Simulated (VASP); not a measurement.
# YHSe in VASP 6.6.1, single-point calculation

INCAR

```
SIGMA = 0.02
PREC = Accurate
LWAVE = .FALSE.
LREAL = .FALSE.
ISMEAR = -5
LCHARG = .FALSE.
GGA = PE
NELM = 65
NBANDS = 16
LASPH = .TRUE.
ISIF = 2
ENCUT = 520
NSW = 0
IBRION = -1
EDIFF = 1E-7
```

KPOINTS

```
KPOINTS created by Atomic Simulation Environment
0
Gamma
2 1 1
0 0 0
```

POSCAR

```
Y  H  Se
 1.0000000000000000
     3.8389301557713029   -0.0000000000000000    0.0000000000000000
    -1.9194650778856515    3.3246110382521001   -0.0000000000000000
     0.0000000000000000   -0.0000000000000000    3.9187510120253957
 Y   H   Se
   1   1   1
Cartesian
 -0.0000000000000000  0.0000000000000000 -0.0000000000000000
  0.0000000000000001  2.2164073588347333 -0.0000000000000000
  1.9194650778856515  1.1082036794173666  1.9593755060126978
```

The recommended PBE PAW datasets give the neutral cell 18 valence electrons.

Command

```
mpirun -np 1 vasp_std
```

How does this run end, and what does it give?

VASP stopped before the first electronic step.

Standard output (part)

```
POSCAR found type information on POSCAR Y H Se
 POSCAR found :  3 types and       3 ions
 LDA part: xc-table for (Slater+PW92), standard interpolation
|     Your reciprocal lattice and k-lattice belong to different lattice       |
|     classes:                                                                |
|        The reciprocal lattice is hexagonal,                                 |
|        whereas your k-lattice is simple orthorhombic.                       |
|     Results are often still useful ...                                      |
|     EEEEEEE  RRRRRR   RRRRRR   OOOOOOO  RRRRRR      ###     ###     ###     |
|     E        R     R  R     R  O     O  R     R     ###     ###     ###     |
|     E        R     R  R     R  O     O  R     R     ###     ###     ###     |
|     EEEEE    RRRRRR   RRRRRR   O     O  RRRRRR       #       #       #      |
|     E        R    R   R    R   O     O  R    R      ###     ###     ###     |
|     EEEEEEE  R     R  R     R  OOOOOOO  R     R     ###     ###     ###     |
|     IBZKPT: tetrahedron method fails for NKPT<4. NKPT = 2                   |
|       ---->  I REFUSE TO CONTINUE WITH THIS SICK JOB ... BYE!!! <----       |
```

The fault: tetrahedra on too few k points.

The VASP run behind this (3 atoms in its input) lasted 0.9 s of wall time on one MPI rank of Intel Xeon Platinum 8488C. The host was shared with other jobs.
